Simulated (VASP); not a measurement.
# Ti3N3O in VASP: relaxation of the atoms with PBE

Aim: the relaxation of the atoms of Ti3N3O with PBE.

Everything below comes from runs of VASP 6.6.1. Logs are shortened: lines on timing, memory, paths and dates and some standing lists are left out, and cuts for length are marked.

## 1. The cell of the first run

The cell holds a slab with vacuum, 7 atoms: a = 3.003 Å, b = 3.003 Å, c = 21.554 Å, α = 90.00°, β = 90.00°, γ = 120.00°.

## 2. Relaxation of the atoms, PBE

The input, INCAR:

```
SYSTEM = Ti3N3O
PREC     = Accurate       ! precision mode
ENCUT    = 520            ! plane-wave cutoff, eV
EDIFF    = 1E-7           ! SCF threshold, eV
ISMEAR   = 0              ! smearing method
SIGMA    = 0.1            ! smearing width, eV
LREAL    = .FALSE.        ! projectors in reciprocal space
LASPH    = .TRUE.         ! aspherical terms in the spheres
NELM     = 60             ! most SCF steps
ALGO     = Normal         ! electronic algorithm
ISIF     = 2              ! what is computed and relaxed
LWAVE    = .FALSE.        ! write WAVECAR
LCHARG   = .FALSE.        ! write CHGCAR
LDIPOL   = .TRUE.       
IDIPOL   = 3            
DIPOL    = 0.5 0.5 0.354
GGA      = PE             ! functional
IBRION   = 2              ! ionic algorithm
NSW      = 50             ! ionic steps
EDIFFG   = -0.025         ! ionic threshold
```

The input, KPOINTS:

```
regular mesh
0
G
  9 9 1
  0 0 0
```

The input, POSCAR:

```
Ti3N3O
1.0
    3.0028555065      0.0000000000      0.0000000000
   -1.5014277533      2.6005491526      0.0000000000
    0.0000000000      0.0000000000     21.5541471922
N Ti O
3 3 1
Selective dynamics
Direct
    0.3333333333      0.6666666667      0.1855791354  F F F
    0.0000000000      0.0000000000      0.2993308525  F F F
    0.6666666667      0.3333333333      0.4147299352  F F F
    0.6666666667      0.3333333333      0.2424549940  F F F
    0.3333333333      0.6666666667      0.3575097830  F F F
    0.0000000000      0.0000000000      0.4664599858  T T T
    0.3333333333      0.6666666667      0.5109989782  F F T
```

Potentials or basis: VASP PAW PBE potentials, release 64 (N, Ti_sv, O).

Command:

```sh
> cat potpaw_PBE.64/N/POTCAR potpaw_PBE.64/Ti_sv/POTCAR potpaw_PBE.64/O/POTCAR > POTCAR
> mpirun -np 1 vasp_std > vasp.out
```

OUTCAR:

```text
SYSTEM = Ti3N3O
   PREC = Accurate
   ENCUT = 520
   EDIFF = 1E-7
   ISMEAR = 0
   LREAL = .FALSE.
   LASPH = .TRUE.
   NELM = 60
   ISIF = 2
   GGA = PE
   IBRION = 2
   NSW = 50
   EDIFFG = -0.025

 ion  position               nearest neighbor table
   1  0.333  0.667  0.186-   4 2.12   4 2.12   4 2.12
   2  0.000  0.000  0.299-   4 2.12   4 2.12   4 2.12   5 2.14   5 2.14   5 2.14
   3  0.667  0.333  0.415-   6 2.06   6 2.06   6 2.06   5 2.13   5 2.13   5 2.13
   4  0.667  0.333  0.242-   2 2.12   2 2.12   2 2.12   1 2.12   1 2.12   1 2.12
   5  0.333  0.667  0.358-   3 2.13   3 2.13   3 2.13   2 2.14   2 2.14   2 2.14   6 2.92   6 2.92
                             6 2.92
   6  0.000  0.000  0.466-   7 1.98   7 1.98   7 1.98   3 2.06   3 2.06   3 2.06   5 2.92   5 2.92
                             5 2.92
   7  0.333  0.667  0.511-   6 1.98   6 1.98   6 1.98

  LATTYP: Found a hexagonal cell.
 ALAT       =     3.0028555065
 C/A-ratio  =     7.1778835663

  Lattice vectors:

 A1 = (   3.0028555065,   0.0000000000,   0.0000000000)
 A2 = (  -1.5014277533,   2.6005491526,   0.0000000000)
 A3 = (   0.0000000000,   0.0000000000,  21.5541471922)

Analysis of symmetry for initial positions (statically):
=====================================================================
 Subroutine PRICEL returns:
 Original cell was already a primitive cell.

 Routine SETGRP: Setting up the symmetry group for a
 hexagonal supercell.

 Subroutine GETGRP returns: Found  6 space group operations
 (whereof  6 operations were pure point group operations)
 out of a pool of 24 trial point group operations.

The static configuration has the point symmetry C_3v.

Analysis of symmetry for dynamics (positions and initial velocities):
=====================================================================
 Subroutine PRICEL returns:
 Original cell was already a primitive cell.

 Routine SETGRP: Setting up the symmetry group for a
 hexagonal supercell.

 Subroutine GETGRP returns: Found  6 space group operations
 (whereof  6 operations were pure point group operations)
 out of a pool of 24 trial point group operations.

The dynamic configuration has the point symmetry C_3v.

Analysis of constrained symmetry for selective dynamics:
=====================================================================
 Subroutine PRICEL returns:
 Original cell was already a primitive cell.

 Routine SETGRP: Setting up the symmetry group for a
 hexagonal supercell.

 Subroutine GETGRP returns: Found  6 space group operations
 (whereof  6 operations were pure point group operations)
 out of a pool of 24 trial point group operations.

The constrained configuration has the point symmetry C_3v.

 Subroutine INISYM returns: Found  6 space group operations
 (whereof  6 operations are pure point group operations),
 and found     1 'primitive' translations

----------------------------------------------------------------------------------------

                                     Primitive cell

  volume of cell :     168.3179

  direct lattice vectors                    reciprocal lattice vectors
     3.002855506  0.000000000  0.000000000     0.333016357  0.192267083  0.000000000
    -1.501427753  2.600549153  0.000000000     0.000000000  0.384534166  0.000000000
     0.000000000  0.000000000 21.554147192     0.000000000  0.000000000  0.046394784

  length of vectors
     3.002855506  3.002855507 21.554147192     0.384534166  0.384534166  0.046394784

  position of ions in fractional coordinates (direct lattice)
     0.333333333  0.666666667  0.185579135
     0.000000000  0.000000000  0.299330852
     0.666666667  0.333333333  0.414729935
     0.666666667  0.333333333  0.242454994
     0.333333333  0.666666667  0.357509783
     0.000000000  0.000000000  0.466459986
     0.333333333  0.666666667  0.510998978

  ion indices of the primitive-cell ions
   primitive index   ion index
                 1           1
                 2           2
                 3           3
                 4           4
                 5           5
                 6           6
                 7           7

----------------------------------------------------------------------------------------

 KPOINTS: regular mesh

Automatic generation of k-mesh.
 Grid dimensions read from file:
 generate k-points for:    9    9    1

 Generating k-lattice:

  Cartesian coordinates                     Fractional coordinates (reciprocal lattice)
     0.037001817  0.021363009  0.000000000     0.111111111  0.000000000  0.000000000
     0.000000000  0.042726018  0.000000000     0.000000000  0.111111111  0.000000000
     0.000000000  0.000000000  0.046394784     0.000000000  0.000000000  1.000000000

  Length of vectors
     0.042726018  0.042726018  0.046394784

  Shift w.r.t. Gamma in fractional coordinates (k-lattice)
     0.000000000  0.000000000  0.000000000

 Subroutine IBZKPT returns following result:
 ===========================================

 Found     12 irreducible k-points:

 Following reciprocal coordinates:
            Coordinates               Weight
  0.000000  0.000000  0.000000      1.000000
  0.111111  0.000000  0.000000      6.000000
  0.222222 -0.000000  0.000000      6.000000
  0.333333  0.000000  0.000000      6.000000
  0.444444 -0.000000  0.000000      6.000000
  0.111111  0.111111  0.000000      6.000000
  0.222222  0.111111  0.000000     12.000000
  0.333333  0.111111  0.000000     12.000000
  0.444444  0.111111  0.000000      6.000000
  0.222222  0.222222  0.000000      6.000000
  0.333333  0.222222  0.000000     12.000000
  0.333333  0.333333  0.000000      2.000000
   k-points           NKPTS =     12   k-points in BZ     NKDIM =     12   number of bands    NBANDS=     34
   number of dos      NEDOS =    301   number of ions     NIONS =      7
   total plane-waves  NPLWV =  92160
   dimension x,y,z NGX =    24 NGY =   24 NGZ =  160
   dimension x,y,z NGXF=    48 NGYF=   48 NGZF=  320
   ions per type =               3   3   1
   NGX,Y,Z   is equivalent  to a cutoff of  13.29, 13.29, 12.34 a.u.
   NGXF,Y,Z  is equivalent  to a cutoff of  26.57, 26.57, 24.68 a.u.
 SYSTEM =  Ti3N3O
   PREC   = accura    normal or accurate (medium, high low for compatibility)
   ISTART =      0    job   : 0-new  1-cont  2-samecut
   ICHARG =      2    charge: 1-file 2-atom 10-const
   ISPIN  =      1    spin polarized calculation?
   LNONCOLLINEAR =      F non collinear calculations
   LSORBIT =      F    spin-orbit coupling
   LASPH  =      T    aspherical Exc in radial PAW
   ENCUT  =  520.0 eV  38.22 Ry    6.18 a.u.   5.58  5.58 40.08*2*pi/ulx,y,z
   NELM   =     60;   NELMIN=  2; NELMDL= -5     # of ELM steps
   EDIFF  = 0.1E-06   stopping-criterion for ELM
   LREAL  =      F    real-space projection
   EDIFFG = -.3E-01   stopping-criterion for IOM
   NSW    =     50    number of steps for IOM
   IBRION =      2    ionic relax: 0-MD 1-quasi-New 2-CG
   NFREE  =      1    steps in history (QN), initial steepest desc. (CG)
   ISIF   =      2    stress and relaxation
   ISYM   =      2    0-nonsym 1-usesym 2-fastsym
   POTIM  = 0.5000    time-step for ionic-motion
   TEBEG  =    0.0;   TEEND  =   0.0 temperature during run
   PSTRESS=    0.0 pullay stress
   NELECT =      57.0000    total number of electrons
   NUPDOWN=      -1.0000    fix difference up-down
   EMIN   =  10.00;   EMAX   =-10.00  energy-range for DOS
   EFERMI =   0.00;   METHOD = LEGACY
   ISMEAR =     0;   SIGMA  =   0.10  broadening in eV -4-tet -1-fermi 0-gaus
   EFERMI_NEDOS =   21; number of points for ismear=-14 and -15
   IALGO  =     38    algorithm
   IMIX   =      4    mixing-type and parameters
     AMIX     =   0.40;   BMIX     =  1.00
     AMIX_MAG =   1.60;   BMIX_MAG =  1.00
  volume/ion in A,a.u.               =      24.05       162.27
  Fermi-wavevector in a.u.,A,eV,Ry     =   1.141098  2.156363 17.716214  1.302105
  Thomas-Fermi vector in A             =   2.277799
   LORBIT       =      0    0 simple, 1 ext, 2 COOP (PROOUT), +10 PAW based schemes
   GGA     = PE    functional components
   LHFCALC =     F    Hartree Fock is set to
   AEXX    =    0.0000 exact exchange contribution
   IVDW    =     0    specifies the selected vdW correction
   LEPSILON=     F    determine dielectric tensor
   LRPA    =     F    only Hartree local field effects (RPA)
 conjugate gradient relaxation of ions
 non-spin polarized calculation
 Gauss-broadening in eV      SIGMA  =   0.10
  energy-cutoff  :      520.00
  volume of cell :      168.32
 maximum number of plane-waves:      4581
 NGX is ok and might be reduce to    24
   NGX = 11   NGY = 11   NGZ = 81

 dipolmoment           0.000000      0.000000      0.024823 electrons x Angstroem

--------------------------------------- Ionic step        1  -------------------------------------------

 number of electron      57.0000020 magnetization

 Free energy of the ion-electron system (eV)
  ---------------------------------------------------
  ext. energy  EPLUGINS =         0.00000000
  ---------------------------------------------------
  free energy    TOTEN  =       -64.22653237 eV

  energy without entropy =      -64.20817287  energy(sigma->0) =      -64.21735262

------------------------ aborting loop because EDIFF is reached ----------------------------------------

  FORCE on cell =-STRESS in cart. coord.  units (eV):
  Direction    XX          YY          ZZ          XY          YZ          ZX
  --------------------------------------------------------------------------------------
  -------------------------------------------------------------------------------------
  Total       -0.4466789     -0.4466789     -0.2993547      0.0000000     -0.0000000     -0.0000000
  in kB       -4.2518274     -4.2518274     -2.8494843      0.0000000     -0.0000000     -0.0000000
  external PRESSURE =      -3.7843797 kB  Pullay stress =       0.0000000 kB
[... 272 lines left out ...]
  energy  without entropy=      -64.3553242011  energy(sigma->0) =      -64.36440852

--------------------------------------- Ionic step        8  -------------------------------------------

 number of electron      57.0000017 magnetization

 dipolmoment           0.000000      0.000000     -0.104235 electrons x Angstroem

 Free energy of the ion-electron system (eV)
  ---------------------------------------------------
  ext. energy  EPLUGINS =         0.00000000
  ---------------------------------------------------
  free energy    TOTEN  =       -64.37357869 eV

  energy without entropy =      -64.35549080  energy(sigma->0) =      -64.36453474

 E-fermi :  -0.4727     XC(G=0):  -5.6826

 val. band max:       -0.4981102904   @ k =   0.2222   0.1111   0.0000
 cond. band min:      -0.4692963476   @ k =   0.2222  -0.0000   0.0000
 fundamental gap:      0.0288139428
 Fermi energy:        -0.4726816146

 k-point     1 :       0.0000    0.0000    0.0000
  band No.  band energies     occupation
      1     -58.7499      2.00000
      2     -58.1539      2.00000
      3     -57.0603      2.00000
      4     -35.0735      2.00000
      5     -34.7824      2.00000
      6     -34.7824      2.00000
[... 433 lines left out ...]
     33       1.5032      0.00000
     34       1.5335      0.00000

------------------------ aborting loop because EDIFF is reached ----------------------------------------

 vacuum level on the upper side and lower side of the slab       (xc-potential included)        -1.187         1.167

  FORCE on cell =-STRESS in cart. coord.  units (eV):
  Direction    XX          YY          ZZ          XY          YZ          ZX
  --------------------------------------------------------------------------------------
  -------------------------------------------------------------------------------------
  Total       -1.3689770     -1.3689770     -3.8797619      0.0000000     -0.0000000      0.0000000
  in kB      -13.0309597    -13.0309597    -36.9305104      0.0000000     -0.0000000      0.0000000
  external PRESSURE =     -20.9974766 kB  Pullay stress =       0.0000000 kB

 VOLUME and BASIS-vectors are now :
 -----------------------------------------------------------------------------
  energy-cutoff  :      520.00
  volume of cell :      168.32
      direct lattice vectors                 reciprocal lattice vectors
     3.002855506  0.000000000  0.000000000     0.333016357  0.192267083  0.000000000
    -1.501427753  2.600549153  0.000000000     0.000000000  0.384534166  0.000000000
     0.000000000  0.000000000 21.554147192     0.000000000  0.000000000  0.046394784
[... 13 lines left out ...]
  FREE ENERGIE OF THE ION-ELECTRON SYSTEM (eV)
  ---------------------------------------------------
  free  energy   TOTEN  =       -64.3735786907 eV

  energy  without entropy=      -64.3554907970  energy(sigma->0) =      -64.36453474

 reached required accuracy - stopping structural energy minimisation

 vacuum level on the upper side and lower side of the slab         5.295         7.710
```

Wall time 28 min (1 thread of AMD EPYC 7R13, shared host); peak memory 0.3 GiB.

What came out:

- Free energy: -64.3736 eV
- Energy gained by relaxing: 21.0 meV/atom
- Ionic steps: 8

The path:
| step | energy change (eV) | largest force on free atoms (eV/Å) | pressure (GPa) |
| --- | --- | --- | --- |
| 1 | 0.0000 | 2.1756 | -0.38 |
| 2 | -0.0763 | 1.4227 | -0.46 |
| 3 | -0.0851 | 1.0916 | -0.49 |
| 4 | -0.1275 | 0.5875 | -1.22 |
| 5 | -0.1469 | 0.1032 | -2.13 |
| 6 | -0.1468 | 0.0994 | -2.10 |
| 7 | -0.1470 | 0.0681 | -2.10 |
| 8 | -0.1470 | 0.0161 | -2.10 |

Final structure:
```cif
data_structure
_symmetry_space_group_name_H-M 'P 1'
_symmetry_Int_Tables_number 1
_cell_length_a 3.0029
_cell_length_b 3.0029
_cell_length_c 21.5541
_cell_angle_alpha 90.000
_cell_angle_beta 90.000
_cell_angle_gamma 120.000
_cell_volume 168.32
loop_
_atom_site_label
_atom_site_type_symbol
_atom_site_fract_x
_atom_site_fract_y
_atom_site_fract_z
_atom_site_occupancy
N1 N 0.33333 0.66667 0.18558 1
N2 N 0.00000 0.00000 0.29933 1
N3 N 0.66667 0.33333 0.41473 1
Ti1 Ti 0.66667 0.33333 0.24246 1
Ti2 Ti 0.33333 0.66667 0.35751 1
Ti3 Ti 0.00000 0.00000 0.47278 1
O1 O 0.33333 0.66667 0.51652 1
```

Levels at points of the mesh, in eV from the Fermi level:
```tsv
k point	band 26	band 27	band 28	band 29	band 30	band 31
(0.00, 0.00, 0.00)	-0.90	-0.14	-0.14	0.08	0.08	0.55
```

Caveat: an odd number of electrons without spin polarisation forces a metal; a magnetic or distorted state may lie lower.
